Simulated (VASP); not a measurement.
# Which native defect does GePd form most easily?

Which native defect is cheapest in GePd, and how does that change with the growth condition? The start is a cell from a database of measured crystal structures.

Program: VASP 6.6.1. Level of theory: PBEsol; plane waves and PAW (Pd, Ge), in the first sound run; inputs show where later runs differ. Results are calculated unless marked as measured.

This is a report of a sequence of runs, with most program output left out.

## (1) The host crystal

Symmetry: Pnma, No. 62, orthorhombic system. Conventional cell: a = 5.782 Å, b = 3.481 Å, c = 6.259 Å, α = 90.00°, β = 90.00°, γ = 90.00°. Pd has 5 Ge at 2.36 to 2.63 Å nearest. Ge has 5 Pd at 2.36 to 2.63 Å nearest. Farther neighbours are not listed.

## (2) Relaxing the host crystal

The later steps need the crystal at this functional's own lattice; a raised cutoff keeps the stress reliable while the cell changes.

The input, INCAR:

```
SYSTEM = GePd
PREC = Accurate
ENCUT = 350
EDIFF = 1E-06
NELM = 120
ISMEAR = 0
SIGMA = 0.05
LREAL = .FALSE.
ALGO = Normal
GGA = PS
NBANDS = 36
LORBIT = 11
LWAVE = .FALSE.
LCHARG = .FALSE.
KPAR = 8
IBRION = 2
NSW = 40
ISIF = 3
EDIFFG = -0.02
POTIM = 0.4
```

The input, POSCAR:

```
GePd
1.0
    5.7820000000      0.0000000000      0.0000000000
    0.0000000000      3.4810000000      0.0000000000
    0.0000000000      0.0000000000      6.2590000000
Pd Ge
4 4
Direct
    0.4950000000      0.7500000000      0.3340000000
    0.5050000000      0.2500000000      0.6660000000
    0.0050000000      0.2500000000      0.8340000000
    0.9950000000      0.7500000000      0.1660000000
    0.3100000000      0.7500000000      0.9250000000
    0.6900000000      0.2500000000      0.0750000000
    0.1900000000      0.2500000000      0.4250000000
    0.8100000000      0.7500000000      0.5750000000
```

The input, KPOINTS:

```
Automatic mesh
0
Gamma
4 6 3
0 0 0
```

PAW data sets: Pd and Ge (PBE family, release 64).

Launch:

```sh
mpirun -np 8 vasp_std
```

Wall time 43 s (8 MPI ranks of Intel Xeon 6975P-C (Granite Rapids), shared host); peak memory 1.9 GiB.

The k-mesh is coarse for a metal. The PAW data sets were made with PBE, which is usual practice but a small mismatch for other functionals. The data set Ge keeps the semicore shell frozen, which is cheaper and a little less accurate. The run keeps the 8 symmetry operations of its start, so it cannot find a distortion of lower symmetry.

Step by step:

| step | energy less that of the first step (eV) | largest force (eV/Å) | pressure (GPa) | volume (Å³) |
| --- | --- | --- | --- | --- |
| 1 | 0.0000 | 2.3145 | 3.68 | 125.98 |
| 2 | -0.5364 | 0.5760 | -5.62 | 131.32 |
| 3 | -0.5365 | 0.5664 | -5.67 | 131.37 |
| 4 | -0.6810 | 0.2350 | 2.34 | 124.39 |
| 5 | -0.6927 | 0.1734 | 0.39 | 125.80 |
| 6 | -0.7054 | 0.1246 | 0.27 | 126.01 |
| 7 | -0.7135 | 0.1095 | 0.10 | 126.36 |
| 8 | -0.7135 | 0.1059 | 0.11 | 126.34 |
| 9 | -0.7155 | 0.0745 | -0.11 | 126.56 |
| 10 | -0.7164 | 0.0392 | -0.68 | 127.13 |
| 11 | -0.7168 | 0.0300 | -0.50 | 126.93 |
| 12 | -0.7177 | 0.0245 | -0.08 | 126.64 |
| 13 | -0.7177 | 0.0232 | 0.03 | 126.57 |
| 14 | -0.7178 | 0.0162 | 0.02 | 126.57 |

| conventional cell, symmetrised | before | after | change |
| --- | --- | --- | --- |
| a (Å) | 5.782 | 5.735 | -0.8 % |
| b (Å) | 3.481 | 3.554 | +2.1 % |
| c (Å) | 6.259 | 6.210 | -0.8 % |
| volume (Å³/atom) | 15.75 | 15.82 | +0.5 % |

The atoms that moved most (Å, as changes of fractional coordinates times the final cell):

| atom | dx | dy | dz | length |
| --- | --- | --- | --- | --- |
| Pd1 | -0.001 | 0.000 | -0.146 | 0.146 |
| Pd4 | -0.001 | 0.000 | 0.146 | 0.146 |
| Pd2 | 0.001 | 0.000 | 0.146 | 0.146 |
| Pd3 | 0.001 | 0.000 | -0.146 | 0.146 |
| Ge5 | 0.026 | 0.000 | -0.033 | 0.042 |
| Ge8 | 0.026 | 0.000 | 0.033 | 0.042 |
| Ge7 | -0.026 | 0.000 | -0.033 | 0.042 |
| Ge6 | -0.026 | 0.000 | 0.033 | 0.042 |

Final coordinates:

```cif
data_structure
_symmetry_space_group_name_H-M 'P 1'
_symmetry_Int_Tables_number 1
_cell_length_a 5.7353
_cell_length_b 3.5541
_cell_length_c 6.2096
_cell_angle_alpha 90.000
_cell_angle_beta 90.000
_cell_angle_gamma 90.000
_cell_volume 126.57
loop_
_atom_site_label
_atom_site_type_symbol
_atom_site_fract_x
_atom_site_fract_y
_atom_site_fract_z
_atom_site_occupancy
Pd1 Pd 0.49489 0.75000 0.31053 1
Pd2 Pd 0.50511 0.25000 0.68947 1
Pd3 Pd 0.00511 0.25000 0.81053 1
Pd4 Pd 0.99489 0.75000 0.18947 1
Ge5 Ge 0.31450 0.75000 0.91968 1
Ge6 Ge 0.68550 0.25000 0.08032 1
Ge7 Ge 0.18550 0.25000 0.41968 1
Ge8 Ge 0.81450 0.75000 0.58032 1
```

Numbers from this step:

```yaml
electronic_cycles: 99
electrons: 56
free_energy_toten: -47.67 eV
energy_at_zero_smearing: -47.67 eV
fermi_energy: 8.185 eV
metallic: yes
```

The run ended after 14 ionic steps, 0.718 eV below its first step, once forces and stress met EDIFFG = -0.02.

## (3) The perfect supercell

System of this step: GePd. It takes space group Pnma (No. 62, orthorhombic). Conventional cell: a = 5.735 Å, b = 3.554 Å, c = 6.210 Å, α = 90.00°, β = 90.00°, γ = 90.00°. Nearest to Pd lie 6 Ge at 2.48 to 2.64 Å. Ge has 6 Pd at 2.48 to 2.64 Å nearest. Farther neighbours are not listed.

The same cell, mesh and cutoff without the defect give the energy to subtract and, in a gapped host, the band edges to count from, so that most errors cancel.

The input, INCAR:

```
SYSTEM = GePd
PREC = Normal
ENCUT = 300
EDIFF = 1E-05
NELM = 120
ISMEAR = 1
SIGMA = 0.2
LREAL = Auto
ALGO = Fast
GGA = PS
LORBIT = 11
LWAVE = .FALSE.
LCHARG = .FALSE.
KPAR = 4
NCORE = 2
```

The input, POSCAR:

```
GePd
1.0
   -5.7353034346      3.5540955069      6.2095534371
    5.7353034346     -3.5540955069      6.2095534371
    5.7353034346      3.5540955069     -6.2095534371
Pd Ge
16 16
Direct
    0.5302658260      0.4027106603      0.6224448344
    0.0302658259      0.9027106604      0.6224448344
    0.0302658259      0.4027106603      0.1224448344
    0.5302658259      0.9027106604      0.1224448344
    0.4697341740      0.5972893396      0.3775551656
    0.9697341740      0.0972893397      0.3775551656
    0.9697341740      0.5972893396      0.8775551656
    0.4697341741      0.0972893397      0.8775551656
    0.5302658259      0.4078209916      0.1275551656
    0.0302658259      0.9078209916      0.1275551656
    0.0302658260      0.4078209916      0.6275551656
    0.5302658259      0.9078209916      0.6275551656
    0.4697341741      0.5921790084      0.8724448344
    0.9697341740      0.0921790085      0.8724448344
    0.9697341740      0.5921790084      0.3724448344
    0.4697341740      0.0921790085      0.3724448344
    0.8348414773      0.6170933966      0.5322519194
    0.3348414772      0.1170933967      0.5322519194
    0.3348414772      0.6170933966      0.0322519194
    0.8348414773      0.1170933966      0.0322519194
    0.1651585227      0.3829066034      0.4677480806
    0.6651585228      0.8829066034      0.4677480806
    0.6651585227      0.3829066033      0.9677480806
    0.1651585227      0.8829066034      0.9677480806
    0.3348414772      0.3025895578      0.2177480806
    0.8348414772      0.8025895579      0.2177480806
    0.8348414772      0.3025895578      0.7177480806
    0.3348414772      0.8025895579      0.7177480806
    0.6651585228      0.6974104422      0.7822519194
    0.1651585228      0.1974104422      0.7822519194
    0.1651585228      0.6974104422      0.2822519194
    0.6651585228      0.1974104422      0.2822519194
```

The input, KPOINTS:

```
Automatic mesh
0
Gamma
4 4 4
0 0 0
```

Launch:

```sh
mpirun -np 8 vasp_std
```

The job ended after 72 s (8 MPI ranks; peak memory 2.5 GiB; 9.4 min of CPU time).

Numbers from this step:

* electronic cycles: 15
* electrons: 224
* free energy (TOTEN): -190.4700 eV
* energy at zero smearing: -190.4769 eV
* Fermi energy: 8.304 eV

Force (size) by element, in eV/Å:

| element | atoms | mean | spread (r.m.s.) | least | largest |
| --- | --- | --- | --- | --- | --- |
| Pd | 16 | 0.0127 | 0.0000 | 0.0127 | 0.0127 |
| Ge | 16 | 0.0530 | 0.0000 | 0.0530 | 0.0530 |

The atoms with the largest values:

| atom | x, y, z (Å) | force (eV/Å) |
| --- | --- | --- |
| Ge32 | -1.06, 2.67, 3.60 | 0.0522, 0.0000, -0.0091 |
| Ge31 | 4.67, -0.89, 3.60 | 0.0522, 0.0000, -0.0091 |
| Ge30 | 4.67, 2.67, -2.61 | 0.0522, 0.0000, -0.0091 |
| Ge29 | 4.67, 2.67, 3.60 | 0.0522, 0.0000, -0.0091 |
| Ge28 | 6.80, 0.89, 2.61 | -0.0522, 0.0000, 0.0091 |
| Ge27 | 1.06, 4.44, 2.61 | -0.0522, 0.0000, 0.0091 |
| Ge26 | 1.06, 0.89, 8.82 | -0.0522, 0.0000, 0.0091 |
| Ge25 | 1.06, 0.89, 2.61 | -0.0522, 0.0000, 0.0091 |

The host is treated as a metal, as its relaxation found a gap under 0.3 eV or none, and only the neutral defect is run.

## (4) Reference Ge

This step: PBEsol; plane waves and PAW (Ge) (VASP 6.6.1).

System of this step: Ge. The structure is cubic, space group Fd-3m (No. 227). The conventional cell has a = 5.660 Å, b = 5.660 Å, c = 5.660 Å, α = 90.00°, β = 90.00°, γ = 90.00°. Nearest to Ge lie 4 Ge at 2.45 Å.

The reference for Ge is its crystal, relaxed at the cutoff of the large cell.

The input, INCAR:

```
SYSTEM = Ge
PREC = Normal
ENCUT = 300
EDIFF = 1E-05
NELM = 120
ISMEAR = 0
SIGMA = 0.1
LREAL = Auto
ALGO = Fast
GGA = PS
NBANDS = 10
LORBIT = 11
LWAVE = .FALSE.
LCHARG = .FALSE.
KPAR = 8
IBRION = 2
NSW = 25
ISIF = 3
EDIFFG = -0.02
POTIM = 0.4
```

The input, POSCAR:

```
Ge
1.0
    0.0000000000      2.8300000000      2.8300000000
    2.8300000000      0.0000000000      2.8300000000
    2.8300000000      2.8300000000      0.0000000000
Ge
2
Direct
    0.0000000000      0.0000000000      0.0000000000
    0.2500000000      0.2500000000      0.2500000000
```

The input, KPOINTS:

```
Automatic mesh
0
Gamma
8 8 8
0 0 0
```

PAW data sets: Ge (PBE family, release 64).

Launch:

```sh
mpirun -np 8 vasp_std
```

It took 2.2 s on 8 MPI ranks; peak memory 0.89 GiB.

The run keeps the 48 symmetry operations of its start, so it cannot find a distortion of lower symmetry.

Step by step:

| step | energy less that of the first step (eV) | largest force (eV/Å) | pressure (GPa) | volume (Å³) |
| --- | --- | --- | --- | --- |
| 1 | 0.0000 | 0.0000 | 1.65 | 45.33 |
| 2 | -0.0044 | 0.0000 | -0.43 | 46.57 |
| 3 | -0.0048 | 0.0000 | 0.00 | 46.29 |

| conventional cell, symmetrised | before | after | change |
| --- | --- | --- | --- |
| a (Å) | 5.660 | 5.700 | +0.7 % |
| b (Å) | 5.660 | 5.700 | +0.7 % |
| c (Å) | 5.660 | 5.700 | +0.7 % |
| volume (Å³/atom) | 22.67 | 23.14 | +2.1 % |

The relaxed structure:

```xyz
2
Lattice="0.0000 2.8498 2.8498 2.8498 0.0000 2.8498 2.8498 2.8498 0.0000" Properties=species:S:1:pos:R:3 pbc="T T T"
Ge    0.0000    0.0000    0.0000
Ge    1.4249    1.4249    1.4249
```

This step gave:

```
electronic cycles       : 19
electrons               : 8
free energy (TOTEN)     : -9.780 eV
energy at zero smearing : -9.779 eV
Fermi energy            : 3.449 eV
```

The run ended after 3 ionic steps, 0.005 eV below its first step, once forces and stress met EDIFFG = -0.02.

Energy at zero smearing: -9.77927 eV.

## (5) Reference Pd

This step: PBEsol; plane waves and PAW (Pd) (VASP 6.6.1).

System of this step: Pd. The structure is cubic, space group Fm-3m (No. 225). Conventional cell: a = 3.890 Å, b = 3.890 Å, c = 3.890 Å, α = 90.00°, β = 90.00°, γ = 90.00°. Pd has 12 Pd at 2.75 Å nearest.

The reference for Pd is its crystal, relaxed at the cutoff of the large cell.

INCAR, as its differences from that of step 4:

```diff
@@ -1,2 +1,2 @@
-SYSTEM = Ge
+SYSTEM = Pd
 PREC = Normal
@@ -5,3 +5,3 @@
 NELM = 120
-ISMEAR = 0
+ISMEAR = 1
 SIGMA = 0.1
@@ -10,3 +10,3 @@
 GGA = PS
-NBANDS = 10
+NBANDS = 11
 LORBIT = 11
```

The input, POSCAR:

```
Pd
1.0
    0.0000000000      1.9450000000      1.9450000000
    1.9450000000      0.0000000000      1.9450000000
    1.9450000000      1.9450000000      0.0000000000
Pd
1
Direct
    0.0000000000      0.0000000000      0.0000000000
```

The input, KPOINTS:

```
Automatic mesh
0
Gamma
12 12 12
0 0 0
```

PAW data sets: Pd (PBE family, release 64).

Launch:

```sh
mpirun -np 8 vasp_std
```

Run time: 1.8 s. Hardware: 8 MPI ranks; peak memory 0.79 GiB.

Relaxation path:

| step | energy less that of the first step (eV) | largest force (eV/Å) | pressure (GPa) | volume (Å³) |
| --- | --- | --- | --- | --- |
| 1 | 0.0000 | 0.0000 | -3.53 | 14.72 |
| 2 | 0.0027 | 0.0000 | 4.52 | 14.17 |
| 3 | -0.0024 | 0.0000 | 0.33 | 14.51 |
| 4 | -0.0025 | 0.0000 | 0.03 | 14.53 |

| conventional cell, symmetrised | before | after | change |
| --- | --- | --- | --- |
| a (Å) | 3.890 | 3.873 | -0.4 % |
| b (Å) | 3.890 | 3.873 | -0.4 % |
| c (Å) | 3.890 | 3.873 | -0.4 % |
| volume (Å³/atom) | 14.72 | 14.53 | -1.3 % |

The relaxed structure:

```xyz
1
Lattice="0.0000 1.9366 1.9366 1.9366 0.0000 1.9366 1.9366 1.9366 0.0000" Properties=species:S:1:pos:R:3 pbc="T T T"
Pd    0.0000    0.0000    0.0000
```

This step gave:

```
electronic cycles       : 24
electrons               : 10
free energy (TOTEN)     : -5.973 eV
energy at zero smearing : -5.973 eV
Fermi energy            : 9.845 eV
```

The run ended after 4 ionic steps, 0.002 eV below its first step, once forces and stress met EDIFFG = -0.02.

Energy at zero smearing: -5.97257 eV.

## (6) Relaxing the defect, 31 atoms, defect Pd vacancy

This step: PBEsol; plane waves and PAW (Pd, Ge) (VASP 6.6.1).

System of this step: Ge16Pd15. The cell holds 31 atoms: 15 Pd and 16 Ge. Its edges and angles: a = 9.170 Å, b = 9.170 Å, c = 9.170 Å, α = 102.6°, β = 134.4°, γ = 94.8°. It derives from GePd. Nearest the centre at fractional (0.530, 0.403, 0.622): Ge28 at 2.48 Å, Ge22 at 2.53 Å, Ge20 at 2.53 Å, Ge26 at 2.60 Å, Ge24 at 2.60 Å, Ge17 at 2.64 Å, Pd6 at 2.95 Å, Pd4 at 2.95 Å.

The host is treated as a metal, since its gap is under 0.3 eV or closed. The run keeps 2 symmetry operations, which cuts the number of k-points but bars distortions that break them. The atoms relax at the host's fixed cell.

The input, INCAR:

```
SYSTEM = Ge16Pd15
PREC = Normal
ENCUT = 300
EDIFF = 1E-05
NELM = 120
ISMEAR = 1
SIGMA = 0.2
LREAL = Auto
ALGO = Fast
GGA = PS
LORBIT = 11
LWAVE = .FALSE.
LCHARG = .TRUE.
KPAR = 4
NCORE = 2
IBRION = 2
NSW = 50
ISIF = 2
EDIFFG = -0.03
POTIM = 0.4
MAXMIX = 40
ISYM = 2
```

The input, POSCAR:

```
Ge16Pd15
1.0
   -5.7353034346      3.5540955069      6.2095534371
    5.7353034346     -3.5540955069      6.2095534371
    5.7353034346      3.5540955069     -6.2095534371
Pd Ge
15 16
Direct
    0.0302658300      0.9027106600      0.6224448300
    0.0302658300      0.4027106600      0.1224448300
    0.5302658300      0.9027106600      0.1224448300
    0.4697341700      0.5972893400      0.3775551700
    0.9697341700      0.0972893400      0.3775551700
    0.9697341700      0.5972893400      0.8775551700
    0.4697341700      0.0972893400      0.8775551700
    0.5302658300      0.4078209900      0.1275551700
    0.0302658300      0.9078209900      0.1275551700
    0.0302658300      0.4078209900      0.6275551700
    0.5302658300      0.9078209900      0.6275551700
    0.4697341700      0.5921790100      0.8724448300
    0.9697341700      0.0921790100      0.8724448300
    0.9697341700      0.5921790100      0.3724448300
    0.4697341700      0.0921790100      0.3724448300
    0.8348414800      0.6170934000      0.5322519200
    0.3348414800      0.1170934000      0.5322519200
    0.3348414800      0.6170934000      0.0322519200
    0.8348414800      0.1170934000      0.0322519200
    0.1651585200      0.3829066000      0.4677480800
    0.6651585200      0.8829066000      0.4677480800
    0.6651585200      0.3829066000      0.9677480800
    0.1651585200      0.8829066000      0.9677480800
    0.3348414800      0.3025895600      0.2177480800
    0.8348414800      0.8025895600      0.2177480800
    0.8348414800      0.3025895600      0.7177480800
    0.3348414800      0.8025895600      0.7177480800
    0.6651585200      0.6974104400      0.7822519200
    0.1651585200      0.1974104400      0.7822519200
    0.1651585200      0.6974104400      0.2822519200
    0.6651585200      0.1974104400      0.2822519200
```

The input, KPOINTS:

```
Automatic mesh
0
Gamma
4 4 4
0 0 0
```

Potentials, in the order of the species: Pd and Ge (PBE family, release 64).

Launch:

```sh
mpirun -np 8 vasp_std
```

It took 11 min on 8 MPI ranks; peak memory 3 GiB.

The run keeps the 2 symmetry operations of its start, so it cannot find a distortion of lower symmetry.

Relaxation path:

| step | energy less that of the first step (eV) | largest force (eV/Å) |
| --- | --- | --- |
| 1 | 0.0000 | 0.7495 |
| 2 | -0.0857 | 0.5529 |
| 3 | -0.1864 | 0.3050 |
| 4 | -0.1904 | 0.3443 |
| 5 | -0.2195 | 0.1860 |
| 6 | -0.2303 | 0.1837 |
| 7 | -0.2432 | 0.1127 |
| 8 | -0.2468 | 0.1161 |
| 9 | -0.2469 | 0.1019 |
| 10 | -0.2469 | 0.1095 |
| 11 | -0.2469 | 0.1011 |
| 12 | -0.2533 | 0.0723 |
| 13 | -0.2551 | 0.0683 |
| 14 | -0.2586 | 0.0370 |
| 15 | -0.2588 | 0.0454 |
| 16 | -0.2588 | 0.0430 |
| 17 | -0.2588 | 0.0440 |
| 18 | -0.2600 | 0.0242 |

The atoms that moved most (Å):

| atom | dx | dy | dz | length |
| --- | --- | --- | --- | --- |
| Ge17 | 0.064 | 0.000 | 0.160 | 0.172 |
| Ge22 | -0.053 | -0.123 | 0.062 | 0.148 |
| Ge20 | -0.053 | 0.123 | 0.062 | 0.148 |
| Ge28 | -0.117 | 0.000 | -0.089 | 0.147 |
| Pd5 | 0.007 | 0.087 | -0.022 | 0.090 |
| Pd7 | 0.007 | -0.087 | -0.022 | 0.090 |
| Ge29 | 0.062 | 0.000 | -0.055 | 0.083 |
| Ge19 | 0.043 | 0.000 | -0.067 | 0.079 |

The relaxed structure:

```
Pd Ge
1.0
    -5.73530    3.55410    6.20955
     5.73530   -3.55410    6.20955
     5.73530    3.55410   -6.20955
Pd Ge
15 16
Direct
  0.02794 0.89935 0.62141
  0.02761 0.40163 0.12401
  0.52983 0.90302 0.12318
  0.46807 0.59761 0.37564
  0.98012 0.09607 0.39031
  0.97197 0.59761 0.87954
  0.45577 0.09607 0.86596
  0.53159 0.40687 0.12559
  0.02676 0.90784 0.12545
  0.03128 0.40687 0.62528
  0.53239 0.90784 0.63108
  0.47249 0.59500 0.87251
  0.96771 0.09268 0.87497
  0.96810 0.58826 0.37016
  0.47330 0.09653 0.37324
  0.83377 0.61522 0.53145
  0.34769 0.13549 0.53780
  0.33577 0.61748 0.03172
  0.82947 0.11548 0.03601
  0.18753 0.38333 0.48054
  0.66509 0.88287 0.46875
  0.65278 0.38333 0.94579
  0.16412 0.88287 0.96778
  0.33511 0.30465 0.22510
  0.83779 0.80232 0.21885
  0.82954 0.30465 0.71954
  0.33347 0.80232 0.71453
  0.65797 0.68006 0.77208
  0.16074 0.19842 0.78769
  0.16465 0.69779 0.28315
  0.66932 0.19778 0.27846
```

Numbers from this step:

| Item | Value |
| --- | --- |
| electronic cycles | 122 |
| electrons | 214 |
| free energy (TOTEN) | -182.7970 eV |
| energy at zero smearing | -182.7993 eV |
| Fermi energy | 7.754 eV |

Valence density in the ac plane at fractional y = 0.403, through the centre, with atoms of Pd and Ge within 0.45 Å of it. It is the smooth field of the valence electrons, not physical close to the nuclei.

Values in e/Å³, 13 rows by 16 columns, each cell a mean:
```
0.2 0.1 0.1 0.1 0.1 0.2 0.4 0.3 0.3 0.3 0.1 0.2 0.3 0.3 0.4 0.4
0.2 0.1 0.1 0.1 0.1 0.1 0.1 0.2 0.3 0.3 0.3 0.2 0.1 0.2 0.3 0.3
0.2 0.3 0.4 0.3 0.1 0.1 0.1 0.2 0.3 0.2 0.1 0.1 0.2 0.3 0.4 0.3
0.9 2.0 1.2 0.3 0.1 0.2 0.2 0.1 0.1 0.1 0.1 0.1 0.3 0.4 0.3 0.3
4.4 3.5 0.9 0.3 0.3 0.3 0.2 0.1 0.0 0.0 0.1 0.1 0.2 0.2 0.3 1.4
3.2 1.1 0.4 0.3 0.3 0.3 0.1 0.0 0.0 0.0 0.1 0.1 0.1 0.2 0.8 2.9
0.5 0.4 0.2 0.1 0.3 0.2 0.1 0.1 0.1 0.1 0.1 0.1 0.1 0.3 0.7 0.9
0.2 0.3 0.3 0.3 0.2 0.1 0.1 0.2 0.2 0.1 0.1 0.1 0.1 0.2 0.2 0.2
0.2 0.4 0.4 0.3 0.2 0.2 0.4 0.3 0.2 0.1 0.2 0.2 0.1 0.1 0.1 0.1
0.4 0.9 0.8 0.3 0.3 0.4 0.4 0.3 0.3 0.8 0.8 0.3 0.1 0.1 0.1 0.2
2.7 3.3 1.2 0.3 0.3 0.3 0.3 0.6 2.5 3.4 1.3 0.3 0.2 0.2 0.2 0.6
4.8 2.2 0.4 0.2 0.1 0.2 0.5 2.6 4.8 2.3 0.5 0.3 0.3 0.3 0.6 2.7
1.3 0.3 0.1 0.1 0.1 0.2 0.9 2.1 1.4 0.5 0.3 0.3 0.4 0.4 0.9 2.0
```
Columns run along a (9.2 Å), rows up along c (9.2 Å). Atoms in or near the plane, at fractional coordinates: Pd at (0.03, 0.12), Pd at (0.53, 0.13), Pd at (0.03, 0.63), Ge at (0.19, 0.48), Ge at (0.65, 0.95).

The run ended after 18 ionic steps, 0.260 eV below its first step, once the forces on the free atoms met EDIFFG = -0.03.

The 6 first neighbours (Ge) lie 2.56 Å from the site on average (2.48 to 2.64) in the perfect crystal and 2.44 Å on average after the relaxation (-4.7 %, spread from 2.34 to 2.54 Å).

## (7) This defect's formation energies, 31 atoms, defect vacancy, element Pd

This step: point defect, PBEsol; plane waves and PAW (VASP 6.6.1).

This step runs nothing: it gathers the runs above.

Numbers from this step:

```
formation energy of the neutral defect : 1.705 eV
host formation enthalpy                : -0.5213 eV/atom
```

Formation energy:

| formation energy (eV) | largest move (Å) |
| --- | --- |
| 1.705 | 0.1718 |

The formation energy is the energy of the relaxed defect cell less that of the perfect cell, with each removed atom booked to its reference and each added atom taken from it.

References, in eV an atom: Ge -4.890 (crystal Fd-3m) and Pd -5.973 (crystal Fm-3m). They were run at the supercell's cutoff and functional, without U, and count each element from its own phase.

(Part 1 of 2 ends here.)

[Lines on the potential files, build, host, timing and source positions are cut from VASP's logs without a mark.]

[Logs are printed without paths, hosts, clocks, repeated set-up lines and the standing remarks that a program may print on its own settings, such as how far it seeks lower states.]

[Hosts, paths, dates, database ids (printed as entryN), source tags and the programs' standing remarks are cut or masked in the printed files.]

[Runs that stopped without an error message from VASP are left out.]

[In band tables of VASP the shares of atoms and orbitals are scaled to a sum of 1 inside the atoms' spheres.]
